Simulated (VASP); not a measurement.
# CsMgF3 (P4/mmm) in VASP: further runs, part 2 of 2

VASP 6.6.1. Earlier steps stand in the parts before.

## (5) Single point, PBEsol

Input file INCAR:

```
SYSTEM = CsMgF3
PREC = Accurate ; ENCUT = 520
EDIFF = 1E-6 ; ISMEAR = 0
SIGMA = 0.05 ; LREAL = .False.
LASPH = .True. ; NELM = 80
ALGO = Normal ; ISIF = 2
LWAVE = .False. ; LCHARG = .False.
GGA = PS ; NBANDS = 24
```

Input file KPOINTS:

```
Automatic mesh
0
Gamma
  6 6 6
  0 0 0
```

Input file POSCAR:

```
CsMgF3
1.0
    3.7147323253      0.0000000000      0.0000000000
    0.0000000000      3.7147323253      0.0000000000
    0.0000000000      0.0000000000      5.5720984879
Cs Mg F
1 1 3
Direct
    0.0000000000      0.0000000000      0.0000000000
    0.5000000000      0.5000000000      0.5000000000
    0.0000000000      0.5000000000      0.5000000000
    0.5000000000      0.0000000000      0.5000000000
    0.5000000000      0.5000000000      0.0000000000
```

Potentials or basis: VASP PAW PBE potentials, release 64 (Cs_sv, Mg, F).

Command:

```
cat potpaw_PBE.64/Cs_sv/POTCAR potpaw_PBE.64/Mg/POTCAR potpaw_PBE.64/F/POTCAR > POTCAR
mpirun -np 1 vasp_std > vasp.out
```

OUTCAR:

```text
SYSTEM = CsMgF3
   PREC = Accurate
   ENCUT = 520
   EDIFF = 1E-6
   ISMEAR = 0
   LREAL = .False.
   LASPH = .True.
   NELM = 80
   ISIF = 2
   GGA = PS

 ion  position               nearest neighbor table
   1  0.000  0.000  0.000-
   2  0.500  0.500  0.500-   3 1.86   4 1.86   4 1.86   3 1.86
   3  0.000  0.500  0.500-   2 1.86   2 1.86
   4  0.500  0.000  0.500-   2 1.86   2 1.86
   5  0.500  0.500  0.000-

  LATTYP: Found a simple tetragonal cell.
 ALAT       =     3.7147323253
 C/A-ratio  =     1.5000000000

  Lattice vectors:

 A1 = (   3.7147323253,   0.0000000000,   0.0000000000)
 A2 = (   0.0000000000,   3.7147323253,   0.0000000000)
 A3 = (   0.0000000000,   0.0000000000,   5.5720984879)

Analysis of symmetry for initial positions (statically):
=====================================================================
 Subroutine PRICEL returns:
 Original cell was already a primitive cell.

 Routine SETGRP: Setting up the symmetry group for a
 simple tetragonal supercell.

 Subroutine GETGRP returns: Found 16 space group operations
 (whereof 16 operations were pure point group operations)
 out of a pool of 16 trial point group operations.

The static configuration has the point symmetry D_4h.

Analysis of symmetry for dynamics (positions and initial velocities):
=====================================================================
 Subroutine PRICEL returns:
 Original cell was already a primitive cell.

 Routine SETGRP: Setting up the symmetry group for a
 simple tetragonal supercell.

 Subroutine GETGRP returns: Found 16 space group operations
 (whereof 16 operations were pure point group operations)
 out of a pool of 16 trial point group operations.

The dynamic configuration has the point symmetry D_4h.

 Subroutine INISYM returns: Found 16 space group operations
 (whereof 16 operations are pure point group operations),
 and found     1 'primitive' translations

----------------------------------------------------------------------------------------

                                     Primitive cell

  volume of cell :      76.8907

  direct lattice vectors                    reciprocal lattice vectors
     3.714732325  0.000000000  0.000000000     0.269198400  0.000000000  0.000000000
     0.000000000  3.714732325  0.000000000     0.000000000  0.269198400  0.000000000
     0.000000000  0.000000000  5.572098488     0.000000000  0.000000000  0.179465600

  length of vectors
     3.714732325  3.714732325  5.572098488     0.269198400  0.269198400  0.179465600

  position of ions in fractional coordinates (direct lattice)
     0.000000000  0.000000000  0.000000000
     0.500000000  0.500000000  0.500000000
     0.000000000  0.500000000  0.500000000
     0.500000000  0.000000000  0.500000000
     0.500000000  0.500000000  0.000000000

  ion indices of the primitive-cell ions
   primitive index   ion index
                 1           1
                 2           2
                 3           3
                 4           4
                 5           5

----------------------------------------------------------------------------------------

 KPOINTS: Automatic mesh

Automatic generation of k-mesh.
 Grid dimensions read from file:
 generate k-points for:    6    6    6

 Generating k-lattice:

  Cartesian coordinates                     Fractional coordinates (reciprocal lattice)
     0.044866400  0.000000000  0.000000000     0.166666667  0.000000000  0.000000000
     0.000000000  0.044866400  0.000000000     0.000000000  0.166666667  0.000000000
     0.000000000  0.000000000  0.029910933     0.000000000  0.000000000  0.166666667

  Length of vectors
     0.044866400  0.044866400  0.029910933

  Shift w.r.t. Gamma in fractional coordinates (k-lattice)
     0.000000000  0.000000000  0.000000000

 Subroutine IBZKPT returns following result:
 ===========================================

 Found     40 irreducible k-points:

 Following reciprocal coordinates:
            Coordinates               Weight
  0.000000  0.000000  0.000000      1.000000
  0.166667  0.000000  0.000000      4.000000
  0.333333  0.000000  0.000000      4.000000
  0.500000  0.000000  0.000000      2.000000
  0.166667  0.166667  0.000000      4.000000
  0.333333  0.166667  0.000000      8.000000
[... 16 lines left out ...]
  0.333333  0.000000  0.333333      8.000000
  0.500000  0.000000  0.333333      4.000000
 [... further k-points ...]
   k-points           NKPTS =     40   k-points in BZ     NKDIM =     40   number of bands    NBANDS=     24
   number of dos      NEDOS =    301   number of ions     NIONS =      5
   total plane-waves  NPLWV =  32928
   dimension x,y,z NGX =    28 NGY =   28 NGZ =   42
   dimension x,y,z NGXF=    56 NGYF=   56 NGZF=   84
   ions per type =               1   1   3
   NGX,Y,Z   is equivalent  to a cutoff of  12.53, 12.53, 12.53 a.u.
   NGXF,Y,Z  is equivalent  to a cutoff of  25.06, 25.06, 25.06 a.u.
 SYSTEM =  CsMgF3
   PREC   = accura    normal or accurate (medium, high low for compatibility)
   ISTART =      0    job   : 0-new  1-cont  2-samecut
   ICHARG =      2    charge: 1-file 2-atom 10-const
   ISPIN  =      1    spin polarized calculation?
   LNONCOLLINEAR =      F non collinear calculations
   LSORBIT =      F    spin-orbit coupling
   LASPH  =      T    aspherical Exc in radial PAW
   ENCUT  =  520.0 eV  38.22 Ry    6.18 a.u.   6.91  6.91 10.36*2*pi/ulx,y,z
   NELM   =     80;   NELMIN=  2; NELMDL= -5     # of ELM steps
   EDIFF  = 0.1E-05   stopping-criterion for ELM
   LREAL  =      F    real-space projection
   EDIFFG = 0.1E-04   stopping-criterion for IOM
   NSW    =      0    number of steps for IOM
   IBRION =     -1    ionic relax: 0-MD 1-quasi-New 2-CG
   NFREE  =      0    steps in history (QN), initial steepest desc. (CG)
   ISIF   =      2    stress and relaxation
   ISYM   =      2    0-nonsym 1-usesym 2-fastsym
   POTIM  = 0.5000    time-step for ionic-motion
   TEBEG  =    0.0;   TEEND  =   0.0 temperature during run
   PSTRESS=    0.0 pullay stress
   NELECT =      32.0000    total number of electrons
   NUPDOWN=      -1.0000    fix difference up-down
   EMIN   =  10.00;   EMAX   =-10.00  energy-range for DOS
   EFERMI =   0.00;   METHOD = LEGACY
   ISMEAR =     0;   SIGMA  =   0.05  broadening in eV -4-tet -1-fermi 0-gaus
   EFERMI_NEDOS =   21; number of points for ismear=-14 and -15
   IALGO  =     38    algorithm
   IMIX   =      4    mixing-type and parameters
     AMIX     =   0.40;   BMIX     =  1.00
     AMIX_MAG =   1.60;   BMIX_MAG =  1.00
  volume/ion in A,a.u.               =      15.38       103.78
  Fermi-wavevector in a.u.,A,eV,Ry     =   1.222269  2.309754 20.326316  1.493942
  Thomas-Fermi vector in A             =   2.357422
   LORBIT       =      0    0 simple, 1 ext, 2 COOP (PROOUT), +10 PAW based schemes
   GGA     = PS    functional components
   LHFCALC =     F    Hartree Fock is set to
   AEXX    =    0.0000 exact exchange contribution
   IVDW    =     0    specifies the selected vdW correction
   LEPSILON=     F    determine dielectric tensor
   LRPA    =     F    only Hartree local field effects (RPA)
 non-spin polarized calculation
 Gauss-broadening in eV      SIGMA  =   0.05
  energy-cutoff  :      520.00
  volume of cell :       76.89
 maximum number of plane-waves:      2104
 NGX is ok and might be reduce to    28
   NGX = 13   NGY = 13   NGZ = 21

 number of electron      31.9999959 magnetization

 Free energy of the ion-electron system (eV)
  ---------------------------------------------------
  ext. energy  EPLUGINS =         0.00000000
  ---------------------------------------------------
  free energy    TOTEN  =       -23.38278733 eV

  energy without entropy =      -23.38278733  energy(sigma->0) =      -23.38278733

 E-fermi :   0.5499     XC(G=0):  -9.7633

 val. band max:        0.3029026720   @ k =   0.5000   0.5000   0.5000
 cond. band min:       5.0247220393   @ k =   0.0000   0.0000   0.0000
 fundamental gap:      4.7218193674
 Fermi energy:         0.5498675273

 k-point     1 :       0.0000    0.0000    0.0000
  band No.  band energies     occupation
      1     -21.8012      2.00000
      2     -21.0043      2.00000
      3     -20.3743      2.00000
      4     -17.5085      2.00000
      5      -5.9905      2.00000
      6      -5.0544      2.00000
[... 16 lines left out ...]
     23      12.7211      0.00000
     24      12.7421      0.00000
[... 598 lines left out ...]
      2     -21.3067      2.00000
      3     -19.9633      2.00000
      4     -18.0021      2.00000
      5      -5.3551      2.00000
      6      -5.1618      2.00000
[... 16 lines left out ...]
     23      12.8461      0.00000
     24      12.8504      0.00000

 [... further k-points ...]
[... 5 lines left out ...]
  --------------------------------------------------------------------------------------
  -------------------------------------------------------------------------------------
  Total        8.0021464      8.0021464     -2.4381146      0.0000000      0.0000000      0.0000000
  in kB      166.7413220    166.7413220    -50.8031769      0.0000000      0.0000000      0.0000000
  external PRESSURE =      94.2264890 kB  Pullay stress =       0.0000000 kB

 VOLUME and BASIS-vectors are now :
 -----------------------------------------------------------------------------
  energy-cutoff  :      520.00
  volume of cell :       76.89
      direct lattice vectors                 reciprocal lattice vectors
     3.714732325  0.000000000  0.000000000     0.269198400  0.000000000  0.000000000
     0.000000000  3.714732325  0.000000000     0.000000000  0.269198400  0.000000000
     0.000000000  0.000000000  5.572098488     0.000000000  0.000000000  0.179465600

 POSITION                                       TOTAL-FORCE (eV/Angst)
 -----------------------------------------------------------------------------------
      0.00000      0.00000      0.00000         0.000000      0.000000      0.000000
      1.85737      1.85737      2.78605         0.000000      0.000000      0.000000
      0.00000      1.85737      2.78605         0.000000      0.000000      0.000000
      1.85737      0.00000      2.78605         0.000000      0.000000      0.000000
      1.85737      1.85737      0.00000         0.000000      0.000000      0.000000
 -----------------------------------------------------------------------------------
    total drift:                                0.000000      0.000000      0.000000

  FREE ENERGIE OF THE ION-ELECTRON SYSTEM (eV)
  ---------------------------------------------------
  free  energy   TOTEN  =       -23.3827873293 eV

  energy  without entropy=      -23.3827873293  energy(sigma->0) =      -23.38278733
```

OSZICAR:

```text
N       E                     dE             d eps       ncg     rms          rms(c)
DAV:   1     0.193515455395E+03    0.19352E+03   -0.16997E+04  1920   0.125E+03
DAV:   2    -0.149478549005E+02   -0.20846E+03   -0.19703E+03  2648   0.275E+02
DAV:   3    -0.259010993154E+02   -0.10953E+02   -0.10913E+02  2440   0.626E+01
DAV:   4    -0.259643169970E+02   -0.63218E-01   -0.63213E-01  2032   0.553E+00
DAV:   5    -0.259646738663E+02   -0.35687E-03   -0.35684E-03  2424   0.400E-01    0.901E+00
DAV:   6    -0.234061846574E+02    0.25585E+01   -0.77067E+00  2056   0.250E+01    0.289E+00
DAV:   7    -0.234087088470E+02   -0.25242E-02   -0.72017E-01  2016   0.461E+00    0.205E+00
DAV:   8    -0.233905656298E+02    0.18143E-01   -0.15910E-01  2208   0.330E+00    0.694E-01
DAV:   9    -0.233820580092E+02    0.85076E-02   -0.23517E-02  2352   0.123E+00    0.175E-01
DAV:  10    -0.233826315287E+02   -0.57352E-03   -0.48272E-03  1992   0.413E-01    0.849E-02
DAV:  11    -0.233828380248E+02   -0.20650E-03   -0.83372E-04  2232   0.260E-01    0.554E-02
DAV:  12    -0.233827893158E+02    0.48709E-04   -0.27177E-04  2256   0.121E-01    0.106E-02
DAV:  13    -0.233827874244E+02    0.18913E-05   -0.16612E-05  2288   0.274E-02    0.276E-03
DAV:  14    -0.233827873293E+02    0.95112E-07   -0.80224E-07  1384   0.599E-03
   1 F= -.23382787E+02 E0= -.23382787E+02  d E =-.173339E-13
```

Run time: 53 s. Hardware: 1 thread of Intel Xeon 8481C, shared host; peak memory 0.22 GiB.

What came out:

```yaml
Free_energy: -23.3828 eV
Pressure: 9.4 GPa
Band_gap_on_the_k_mesh: 4.72 eV (least direct gap 5.24 eV)
```

Caveat: the stress differs along the axes, from -5 to 17 GPa; the PAW data sets were made with another functional, which shifts forces and pressure a little; spin-orbit coupling is left out, which moves the levels of the heavy elements.

## (6) Single point, PBEsol

Input file INCAR:

```
SYSTEM = CsMgF3
ALGO     = Normal         ! electronic algorithm
EDIFF    = 1E-7           ! SCF threshold, eV
ENCUT    = 520            ! plane-wave cutoff, eV
GGA      = PS             ! functional
ISIF     = 2              ! what is computed and relaxed
ISMEAR   = 0              ! smearing method
LASPH    = .True.         ! aspherical terms in the spheres
LCHARG   = .False.        ! write CHGCAR
LREAL    = .False.        ! projectors in reciprocal space
LWAVE    = .False.        ! write WAVECAR
NBANDS   = 24             ! bands
NELM     = 100            ! most SCF steps
PREC     = Accurate       ! precision mode
SIGMA    = 0.05           ! smearing width, eV
```

Input file KPOINTS:

```
k-points
0
Gamma
  6 6 6
  0 0 0
```

POSCAR: that of step 5 with these lines changed.

```diff
@@ -2,5 +2,5 @@
 1.0
-    3.7147323253      0.0000000000      0.0000000000
-    0.0000000000      3.7147323253      0.0000000000
-    0.0000000000      0.0000000000      5.5720984879
+    3.7885655706      0.0000000000      0.0000000000
+    0.0000000000      3.7885655706      0.0000000000
+    0.0000000000      0.0000000000      5.3570317168
 Cs Mg F
```

Potentials or basis: VASP PAW PBE potentials, release 64 (Cs_sv, Mg, F).

Command:

```
cat potpaw_PBE.64/Cs_sv/POTCAR potpaw_PBE.64/Mg/POTCAR potpaw_PBE.64/F/POTCAR > POTCAR
mpirun -np 1 vasp_std > vasp.out
```

OUTCAR:

```text
SYSTEM = CsMgF3
   EDIFF = 1E-7
   ENCUT = 520
   GGA = PS
   ISIF = 2
   ISMEAR = 0
   LASPH = .True.
   LREAL = .False.
   NELM = 100
   PREC = Accurate

 ion  position               nearest neighbor table
   1  0.000  0.000  0.000-
   2  0.500  0.500  0.500-   3 1.89   4 1.89   4 1.89   3 1.89   5 2.68   5 2.68
   3  0.000  0.500  0.500-   2 1.89   2 1.89
   4  0.500  0.000  0.500-   2 1.89   2 1.89
   5  0.500  0.500  0.000-   2 2.68   2 2.68

  LATTYP: Found a simple tetragonal cell.
 ALAT       =     3.7885655706
 C/A-ratio  =     1.4140000000

  Lattice vectors:

 A1 = (   3.7885655706,   0.0000000000,   0.0000000000)
 A2 = (   0.0000000000,   3.7885655706,   0.0000000000)
 A3 = (   0.0000000000,   0.0000000000,   5.3570317168)

Analysis of symmetry for initial positions (statically):
=====================================================================
 Subroutine PRICEL returns:
 Original cell was already a primitive cell.

[... 169 lines left out ...]
  ext. energy  EPLUGINS =         0.00000000
  ---------------------------------------------------
  free energy    TOTEN  =       -23.74578063 eV

  energy without entropy =      -23.74578063  energy(sigma->0) =      -23.74578063

 E-fermi :   0.3691     XC(G=0):  -9.8028

 val. band max:        0.0605853899   @ k =   0.5000   0.5000   0.5000
 cond. band min:       5.1167033787   @ k =   0.0000   0.0000   0.0000
 fundamental gap:      5.0561179888
 Fermi energy:         0.3690754442

 k-point     1 :       0.0000    0.0000    0.0000
  band No.  band energies     occupation
      1     -21.6713      2.00000
      2     -20.9551      2.00000
      3     -20.2759      2.00000
      4     -17.6286      2.00000
      5      -5.9565      2.00000
      6      -5.0823      2.00000
[... 637 lines left out ...]
     23      12.4011      0.00000
     24      12.8928      0.00000

 [... further k-points ...]
[... 5 lines left out ...]
  --------------------------------------------------------------------------------------
  -------------------------------------------------------------------------------------
  Total        5.4365762      5.4365762     -2.6464504      0.0000000     -0.0000000      0.0000000
  in kB      113.2823444    113.2823444    -55.1442847      0.0000000     -0.0000000      0.0000000
  external PRESSURE =      57.1401347 kB  Pullay stress =       0.0000000 kB

 VOLUME and BASIS-vectors are now :
 -----------------------------------------------------------------------------
  energy-cutoff  :      520.00
  volume of cell :       76.89
      direct lattice vectors                 reciprocal lattice vectors
     3.788565571  0.000000000  0.000000000     0.263952143  0.000000000  0.000000000
     0.000000000  3.788565571  0.000000000     0.000000000  0.263952143  0.000000000
     0.000000000  0.000000000  5.357031717     0.000000000  0.000000000  0.186670539

 POSITION                                       TOTAL-FORCE (eV/Angst)
 -----------------------------------------------------------------------------------
      0.00000      0.00000      0.00000         0.000000      0.000000      0.000000
      1.89428      1.89428      2.67852         0.000000      0.000000      0.000000
      0.00000      1.89428      2.67852         0.000000      0.000000      0.000000
      1.89428      0.00000      2.67852         0.000000      0.000000      0.000000
      1.89428      1.89428      0.00000         0.000000      0.000000      0.000000
 -----------------------------------------------------------------------------------
    total drift:                                0.000000      0.000000      0.000000

  FREE ENERGIE OF THE ION-ELECTRON SYSTEM (eV)
  ---------------------------------------------------
  free  energy   TOTEN  =       -23.7457806284 eV

  energy  without entropy=      -23.7457806284  energy(sigma->0) =      -23.74578063
```

It took 52 s on 1 thread of Intel Xeon 8481C, shared host; peak memory 0.22 GiB.

What came out:

```
Free energy            : -23.7458 eV
Pressure               : 5.7 GPa
Band gap on the k mesh : 5.06 eV (least direct gap 5.52 eV)
```

Stress tensor (GPa, compression positive):
```
11.33  0.00  0.00
 0.00 11.33  0.00
 0.00  0.00 -5.51
```

Levels at points of the mesh, in eV from the valence-band top:
```
           k point  band 13  band 14  band 15  band 16  band 17  band 18  band 19  band 20
(0.00, 0.00, 0.00)    -1.93    -1.52    -0.47    -0.47     5.06     6.56     8.48     9.85
(0.50, 0.00, 0.00)    -2.36    -1.90    -1.82    -1.65     8.02     8.13     8.15     9.25
(0.50, 0.50, 0.00)    -1.97    -1.29    -0.01    -0.01     8.03     8.40     8.40     9.96
(0.00, 0.00, 0.50)    -1.94    -1.68    -0.49    -0.49     6.87     7.38     7.85     9.82
(0.50, 0.00, 0.50)    -2.35    -1.96    -1.93    -1.69     7.01     9.15     9.41    10.09
(0.50, 0.50, 0.50)    -1.81    -1.29     0.00     0.00     7.07     7.07     7.44    10.03
```

Caveat: the stress differs along the axes, from -6 to 11 GPa; the PAW data sets were made with another functional, which shifts forces and pressure a little; spin-orbit coupling is left out, which moves the levels of the heavy elements.

## (7) The runs side by side

```tsv
cell	gap on the mesh (eV)	pressure (GPa)
a = 4.619, b = 4.619, c = 3.603 Å, 5 atoms	6.08	1.5
a = 4.119, b = 4.119, c = 4.531 Å, 5 atoms	6.24	-2.8
a = 4.002, b = 4.002, c = 4.802 Å, 5 atoms	5.85	-1.1
a = 3.715, b = 3.715, c = 5.572 Å, 5 atoms	4.72	9.4
a = 3.789, b = 3.789, c = 5.357 Å, 5 atoms	5.06	5.7
```

Alike in all rows: task single point; level PBEsol; potentials or basis VASP PAW PBE potentials, release 64 (Cs_sv, Mg, F); no spin polarisation; k mesh 6 × 6 × 6; cutoff (eV) 520; smearing gaussian 0.05 eV.

Caveats: the PAW data sets were made with another functional, which shifts forces and pressure a little; spin-orbit coupling is left out, which moves the levels of the heavy elements; the stress differs along the axes, from -5 to 15 GPa (at least some runs); the stress differs along the axes, from -6 to 1 GPa (at least some runs); the stress differs along the axes, from -5 to 17 GPa (at least some runs); the stress differs along the axes, from -6 to 11 GPa (at least some runs).

Absolute energies hang on the potentials; compare differences alone.
